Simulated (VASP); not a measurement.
# Lu2Te3 (P4mm) in VASP: relaxation of cell and atoms with PBE

Aim: the relaxation of cell and atoms of Lu2Te3 with PBE.

Program: VASP 6.6.1. These are calculated values, not measurements. Logs are shortened: lines on timing, memory, paths and dates and some standing lists are left out, and cuts for length are marked.

## Step 1: The cell of the first run

Symmetry: P4mm, No. 99, tetragonal system. Conventional cell: a = 5.255 Å, b = 5.255 Å, c = 7.227 Å, α = 90.00°, β = 90.00°, γ = 90.00°. Lu (site symmetry 4mm) has 5 Te at 2.85 to 2.95 Å within 3.8 Å. Lu (site symmetry 4mm) has 8 Te at 3.03 to 4.01 Å within 4.1 Å. Te (site symmetry 2mm) has 4 Lu at 2.95 to 3.03 Å and 6 Te at 3.72 to 4.01 Å within 4.1 Å. Within 3.8 Å of Te (site symmetry 4mm) lie 1 Lu at 2.85 Å.

The cell was generated, and may not be a known phase.

## Step 2: Relaxation of cell and atoms, PBE

INCAR reads:

```
PREC = Accurate
ENCUT = 600
EDIFF = 1E-7
ISMEAR = 0
SIGMA = 0.02
LREAL = F
LASPH = T
NELM = 120
ALGO = Normal
ISIF = 3
LWAVE = F
LCHARG = F
GGA = PE
IBRION = 2
NSW = 100
EDIFFG = -0.01
GGA_COMPAT = F
NELMIN = 4
```

KPOINTS reads:

```
regular mesh
0
Gamma
  6 6 4
```

POSCAR reads:

```
Lu2Te3
1.0
    5.2546912711      0.0000000000      0.0000000000
    0.0000000000      5.2546912711      0.0000000000
    0.0000000000      0.0000000000      7.2265670935
Lu Te
2 3
Direct
    0.0000000000      0.0000000000      0.7788738311
    0.5000000000      0.5000000000      0.1755645670
    0.5000000000      0.0000000000      0.9655490495
    0.0000000000      0.5000000000      0.9655490495
    0.0000000000      0.0000000000      0.3844634230
```

Potentials or basis: VASP PAW PBE potentials, release 64 (Lu, Te).

On the command line:

```
cat potpaw_PBE.64/Lu/POTCAR potpaw_PBE.64/Te/POTCAR > POTCAR
mpirun -np 1 vasp_std > vasp.out
```

OUTCAR:

```text
PREC = Accurate
   ENCUT = 600
   EDIFF = 1E-7
   ISMEAR = 0
   LREAL = F
   LASPH = T
   NELM = 120
   ISIF = 3
   GGA = PE
   IBRION = 2
   NSW = 100
   EDIFFG = -0.01
   NELMIN = 4

 ion  position               nearest neighbor table
   1  0.000  0.000  0.779-   5 2.85   4 2.95   3 2.95   4 2.95   3 2.95
   2  0.500  0.500  0.176-   3 3.03   4 3.03   3 3.03   4 3.03
   3  0.500  0.000  0.966-   1 2.95   1 2.95   2 3.03   2 3.03
   4  0.000  0.500  0.966-   1 2.95   1 2.95   2 3.03   2 3.03
   5  0.000  0.000  0.384-   1 2.85

  LATTYP: Found a simple tetragonal cell.
 ALAT       =     5.2546912711
 C/A-ratio  =     1.3752600716

  Lattice vectors:

 A1 = (   5.2546912711,   0.0000000000,   0.0000000000)
 A2 = (   0.0000000000,   5.2546912711,   0.0000000000)
 A3 = (   0.0000000000,   0.0000000000,   7.2265670935)

Analysis of symmetry for initial positions (statically):
=====================================================================
 Subroutine PRICEL returns:
 Original cell was already a primitive cell.

 Routine SETGRP: Setting up the symmetry group for a
 simple tetragonal supercell.

 Subroutine GETGRP returns: Found  8 space group operations
 (whereof  8 operations were pure point group operations)
 out of a pool of 16 trial point group operations.

The static configuration has the point symmetry C_4v.

Analysis of symmetry for dynamics (positions and initial velocities):
=====================================================================
 Subroutine PRICEL returns:
 Original cell was already a primitive cell.

 Routine SETGRP: Setting up the symmetry group for a
 simple tetragonal supercell.

 Subroutine GETGRP returns: Found  8 space group operations
 (whereof  8 operations were pure point group operations)
 out of a pool of 16 trial point group operations.

The dynamic configuration has the point symmetry C_4v.

 Subroutine INISYM returns: Found  8 space group operations
 (whereof  8 operations are pure point group operations),
 and found     1 'primitive' translations

----------------------------------------------------------------------------------------

                                     Primitive cell

  volume of cell :     199.5384

  direct lattice vectors                    reciprocal lattice vectors
     5.254691271  0.000000000  0.000000000     0.190306138  0.000000000  0.000000000
     0.000000000  5.254691271  0.000000000     0.000000000  0.190306138  0.000000000
     0.000000000  0.000000000  7.226567093     0.000000000  0.000000000  0.138378290

  length of vectors
     5.254691271  5.254691271  7.226567093     0.190306138  0.190306138  0.138378290

  position of ions in fractional coordinates (direct lattice)
     0.000000000  0.000000000  0.778873831
     0.500000000  0.500000000  0.175564567
     0.500000000  0.000000000  0.965549049
     0.000000000  0.500000000  0.965549049
     0.000000000  0.000000000  0.384463423

  ion indices of the primitive-cell ions
   primitive index   ion index
                 1           1
                 2           2
                 3           3
                 4           4
                 5           5

----------------------------------------------------------------------------------------

 KPOINTS: regular mesh

Automatic generation of k-mesh.
 Grid dimensions read from file:
 generate k-points for:    6    6    4

 Generating k-lattice:

  Cartesian coordinates                     Fractional coordinates (reciprocal lattice)
     0.031717690  0.000000000  0.000000000     0.166666667  0.000000000  0.000000000
     0.000000000  0.031717690  0.000000000     0.000000000  0.166666667  0.000000000
     0.000000000  0.000000000  0.034594573     0.000000000  0.000000000  0.250000000

  Length of vectors
     0.031717690  0.031717690  0.034594573

  Shift w.r.t. Gamma in fractional coordinates (k-lattice)
     0.000000000  0.000000000  0.000000000

 Subroutine IBZKPT returns following result:
 ===========================================

 Found     30 irreducible k-points:

 Following reciprocal coordinates:
            Coordinates               Weight
  0.000000  0.000000  0.000000      1.000000
  0.166667  0.000000  0.000000      4.000000
  0.333333  0.000000  0.000000      4.000000
  0.500000  0.000000  0.000000      2.000000
  0.166667  0.166667  0.000000      4.000000
  0.333333  0.166667  0.000000      8.000000
[... 16 lines left out ...]
  0.333333  0.000000  0.500000      4.000000
  0.500000  0.000000  0.500000      2.000000
 [... further k-points ...]
   k-points           NKPTS =     30   k-points in BZ     NKDIM =     30   number of bands    NBANDS=     40
   number of dos      NEDOS =    301   number of ions     NIONS =      5
   total plane-waves  NPLWV = 105840
   dimension x,y,z NGX =    42 NGY =   42 NGZ =   60
   dimension x,y,z NGXF=    84 NGYF=   84 NGZF=  120
   ions per type =               2   3
   NGX,Y,Z   is equivalent  to a cutoff of  13.29, 13.29, 13.80 a.u.
   NGXF,Y,Z  is equivalent  to a cutoff of  26.58, 26.58, 27.61 a.u.
 SYSTEM =  unknown system
   PREC   = accura    normal or accurate (medium, high low for compatibility)
   ISTART =      0    job   : 0-new  1-cont  2-samecut
   ICHARG =      2    charge: 1-file 2-atom 10-const
   ISPIN  =      1    spin polarized calculation?
   LNONCOLLINEAR =      F non collinear calculations
   LSORBIT =      F    spin-orbit coupling
   LASPH  =      T    aspherical Exc in radial PAW
   ENCUT  =  600.0 eV  44.10 Ry    6.64 a.u.  10.49 10.49 14.43*2*pi/ulx,y,z
   NELM   =    120;   NELMIN=  4; NELMDL= -5     # of ELM steps
   EDIFF  = 0.1E-06   stopping-criterion for ELM
   LREAL  =      F    real-space projection
   EDIFFG = -.1E-01   stopping-criterion for IOM
   NSW    =    100    number of steps for IOM
   IBRION =      2    ionic relax: 0-MD 1-quasi-New 2-CG
   NFREE  =      1    steps in history (QN), initial steepest desc. (CG)
   ISIF   =      3    stress and relaxation
   ISYM   =      2    0-nonsym 1-usesym 2-fastsym
   POTIM  = 0.5000    time-step for ionic-motion
   TEBEG  =    0.0;   TEEND  =   0.0 temperature during run
   PSTRESS=    0.0 pullay stress
   NELECT =      68.0000    total number of electrons
   NUPDOWN=      -1.0000    fix difference up-down
   EMIN   =  10.00;   EMAX   =-10.00  energy-range for DOS
   EFERMI =   0.00;   METHOD = LEGACY
   ISMEAR =     0;   SIGMA  =   0.02  broadening in eV -4-tet -1-fermi 0-gaus
   EFERMI_NEDOS =   21; number of points for ismear=-14 and -15
   IALGO  =     38    algorithm
   IMIX   =      4    mixing-type and parameters
     AMIX     =   0.40;   BMIX     =  1.00
     AMIX_MAG =   1.60;   BMIX_MAG =  1.00
  volume/ion in A,a.u.               =      39.91       269.31
  Fermi-wavevector in a.u.,A,eV,Ry     =   1.143499  2.160899 17.790830  1.307589
  Thomas-Fermi vector in A             =   2.280194
   LORBIT       =      0    0 simple, 1 ext, 2 COOP (PROOUT), +10 PAW based schemes
   GGA     = PE    functional components
   LHFCALC =     F    Hartree Fock is set to
   AEXX    =    0.0000 exact exchange contribution
   IVDW    =     0    specifies the selected vdW correction
   LEPSILON=     F    determine dielectric tensor
   LRPA    =     F    only Hartree local field effects (RPA)
 conjugate gradient relaxation of ions
 non-spin polarized calculation
 Gauss-broadening in eV      SIGMA  =   0.02
  energy-cutoff  :      600.00
  volume of cell :      199.54
 maximum number of plane-waves:      6697
 NGX is ok and might be reduce to    42
   NGX = 21   NGY = 21   NGZ = 29

--------------------------------------- Ionic step        1  -------------------------------------------

 number of electron      67.9999992 magnetization

 Free energy of the ion-electron system (eV)
  ---------------------------------------------------
  ext. energy  EPLUGINS =         0.00000000
  ---------------------------------------------------
  free energy    TOTEN  =       -22.60803729 eV

  energy without entropy =      -22.60803729  energy(sigma->0) =      -22.60803729

------------------------ aborting loop because EDIFF is reached ----------------------------------------

  FORCE on cell =-STRESS in cart. coord.  units (eV):
  Direction    XX          YY          ZZ          XY          YZ          ZX
  --------------------------------------------------------------------------------------
  -------------------------------------------------------------------------------------
  Total        0.3241598      0.3241598      0.1637014      0.0000000      0.0000000      0.0000000
  in kB        2.6028147      2.6028147      1.3144274      0.0000000      0.0000000      0.0000000
  external PRESSURE =       2.1733522 kB  Pullay stress =       0.0000000 kB
[... 98 lines left out ...]
  FREE ENERGIE OF THE ION-ELECTRON SYSTEM (eV)
  ---------------------------------------------------
  free  energy   TOTEN  =       -22.6088947025 eV

  energy  without entropy=      -22.6088947025  energy(sigma->0) =      -22.60889470

[... ionic steps 4 to 7 ...]

--------------------------------------- Ionic step        8  -------------------------------------------

 number of electron      68.0000004 magnetization

------------------------ aborting loop because EDIFF is reached ----------------------------------------

  FORCE on cell =-STRESS in cart. coord.  units (eV):
  Direction    XX          YY          ZZ          XY          YZ          ZX
  --------------------------------------------------------------------------------------
  -------------------------------------------------------------------------------------
  Total       -0.0242763     -0.0242763     -0.0130017      0.0000000      0.0000000      0.0000000
  in kB       -0.1935348     -0.1935348     -0.1036521      0.0000000      0.0000000      0.0000000
  external PRESSURE =      -0.1635739 kB  Pullay stress =       0.0000000 kB
[... 63 lines left out ...]
  energy  without entropy=      -22.6092840724  energy(sigma->0) =      -22.60928407

--------------------------------------- Ionic step       10  -------------------------------------------

 number of electron      68.0000003 magnetization

 Free energy of the ion-electron system (eV)
  ---------------------------------------------------
  ext. energy  EPLUGINS =         0.00000000
  ---------------------------------------------------
  free energy    TOTEN  =       -22.60928678 eV

  energy without entropy =      -22.60928678  energy(sigma->0) =      -22.60928678

 E-fermi :   2.4998     XC(G=0):  -8.2854

 val. band max:        2.3468191827   @ k =   0.0000   0.0000   0.5000
 cond. band min:       3.0089648552   @ k =   0.0000   0.0000   0.0000
 fundamental gap:      0.6621456725
 Fermi energy:         2.4998453165

 k-point     1 :       0.0000    0.0000    0.0000
  band No.  band energies     occupation
      1     -54.9131      2.00000
      2     -53.7402      2.00000
      3     -25.6607      2.00000
      4     -25.4684      2.00000
      5     -25.4684      2.00000
      6     -24.4496      2.00000
[... 1021 lines left out ...]
     39       5.1507      0.00000
     40       5.3428      0.00000

 [... further k-points ...]
[... 5 lines left out ...]
  --------------------------------------------------------------------------------------
  -------------------------------------------------------------------------------------
  Total        0.0098359      0.0098359      0.0177112      0.0000000      0.0000000      0.0000000
  in kB        0.0784247      0.0784247      0.1412176      0.0000000      0.0000000      0.0000000
  external PRESSURE =       0.0993557 kB  Pullay stress =       0.0000000 kB
[... 20 lines left out ...]
  FREE ENERGIE OF THE ION-ELECTRON SYSTEM (eV)
  ---------------------------------------------------
  free  energy   TOTEN  =       -22.6092867814 eV

  energy  without entropy=      -22.6092867814  energy(sigma->0) =      -22.60928678

 reached required accuracy - stopping structural energy minimisation
```

It took 65 min on 1 thread of Intel Xeon 8259CL, shared host; peak memory 0.5 GiB.

Results:

| Property | Result |
| --- | --- |
| Free energy | -22.6093 eV |
| Relaxed volume | 40.19 Å³/atom |
| Relaxed cell | a = 5.275 Å, b = 5.275 Å, c = 7.220 Å, α = 90.00°, β = 90.00°, γ = 90.00° |
| Space group after relaxing (to 0.1 Å) | P4mm (No. 99) |
| Energy gained by relaxing | 0.2 meV/atom |
| Ionic steps | 10 |
| Pressure after relaxing | 0.0 GPa |
| Largest force after relaxing | 0.007 eV/Å |
| Band gap on the k mesh | 0.66 eV (least direct gap 1.00 eV) |

Forces in eV/Å, atoms in the order of the input:
```
Lu   0.000  0.000  0.007
Lu   0.000  0.000 -0.001
Te   0.000  0.000 -0.006
Te   0.000  0.000 -0.006
Te   0.000  0.000  0.007
```

The path:
| step | energy change (eV) | largest force (eV/Å) | pressure (GPa) | volume (Å³) |
| --- | --- | --- | --- | --- |
| 1 | 0.0000 | 0.0186 | 0.22 | 199.54 |
| 2 | -0.0007 | 0.0457 | -0.10 | 201.11 |
| 3 | -0.0009 | 0.0277 | -0.01 | 200.67 |
| 4 | -0.0009 | 0.0238 | 0.00 | 200.69 |
| 5 | -0.0012 | 0.0365 | 0.01 | 200.74 |
| 6 | -0.0012 | 0.0260 | 0.02 | 200.81 |
| 7 | -0.0012 | 0.0146 | -0.01 | 201.02 |
| 8 | -0.0012 | 0.0100 | -0.02 | 200.97 |
| 9 | -0.0012 | 0.0106 | -0.01 | 200.92 |
| 10 | -0.0012 | 0.0072 | 0.01 | 200.94 |

Final structure:
```
Lu Te
1.0
     5.27538    0.00000    0.00000
     0.00000    5.27538    0.00000
     0.00000    0.00000    7.22043
Lu Te
2 3
Direct
  0.00000 0.00000 0.77941
  0.50000 0.50000 0.17461
  0.50000 0.00000 0.96568
  0.00000 0.50000 0.96568
  0.00000 0.00000 0.38462
```

Levels at points of the mesh, in eV from the valence-band top:
| k point | band 30 | band 31 | band 32 | band 33 | band 34 | band 35 | band 36 | band 37 | band 38 | band 39 |
| --- | --- | --- | --- | --- | --- | --- | --- | --- | --- | --- |
| (0.00, 0.00, 0.00) | -0.67 | -0.67 | -0.53 | -0.34 | -0.34 | 0.66 | 1.60 | 2.08 | 2.96 | 2.96 |
| (0.50, 0.00, 0.00) | -2.43 | -2.41 | -1.04 | -0.65 | -0.51 | 1.94 | 1.96 | 2.51 | 2.75 | 2.97 |
| (0.50, 0.50, 0.00) | -1.41 | -1.01 | -1.01 | -0.48 | -0.37 | 1.24 | 2.08 | 2.21 | 2.46 | 2.46 |
| (0.00, 0.00, 0.50) | -1.48 | -0.89 | -0.89 | 0.00 | 0.00 | 1.22 | 1.65 | 2.37 | 2.85 | 3.11 |
| (0.50, 0.00, 0.50) | -2.46 | -2.18 | -0.76 | -0.40 | -0.29 | 2.04 | 2.18 | 2.28 | 2.60 | 2.80 |
| (0.50, 0.50, 0.50) | -0.78 | -0.48 | -0.41 | -0.41 | -0.37 | 0.77 | 1.96 | 2.19 | 2.41 | 2.41 |

Caveat: semilocal functionals underestimate gaps, and a narrow one can read as zero; spin-orbit coupling is left out, which moves the levels of the heavy elements. A k mesh can miss the band edges.
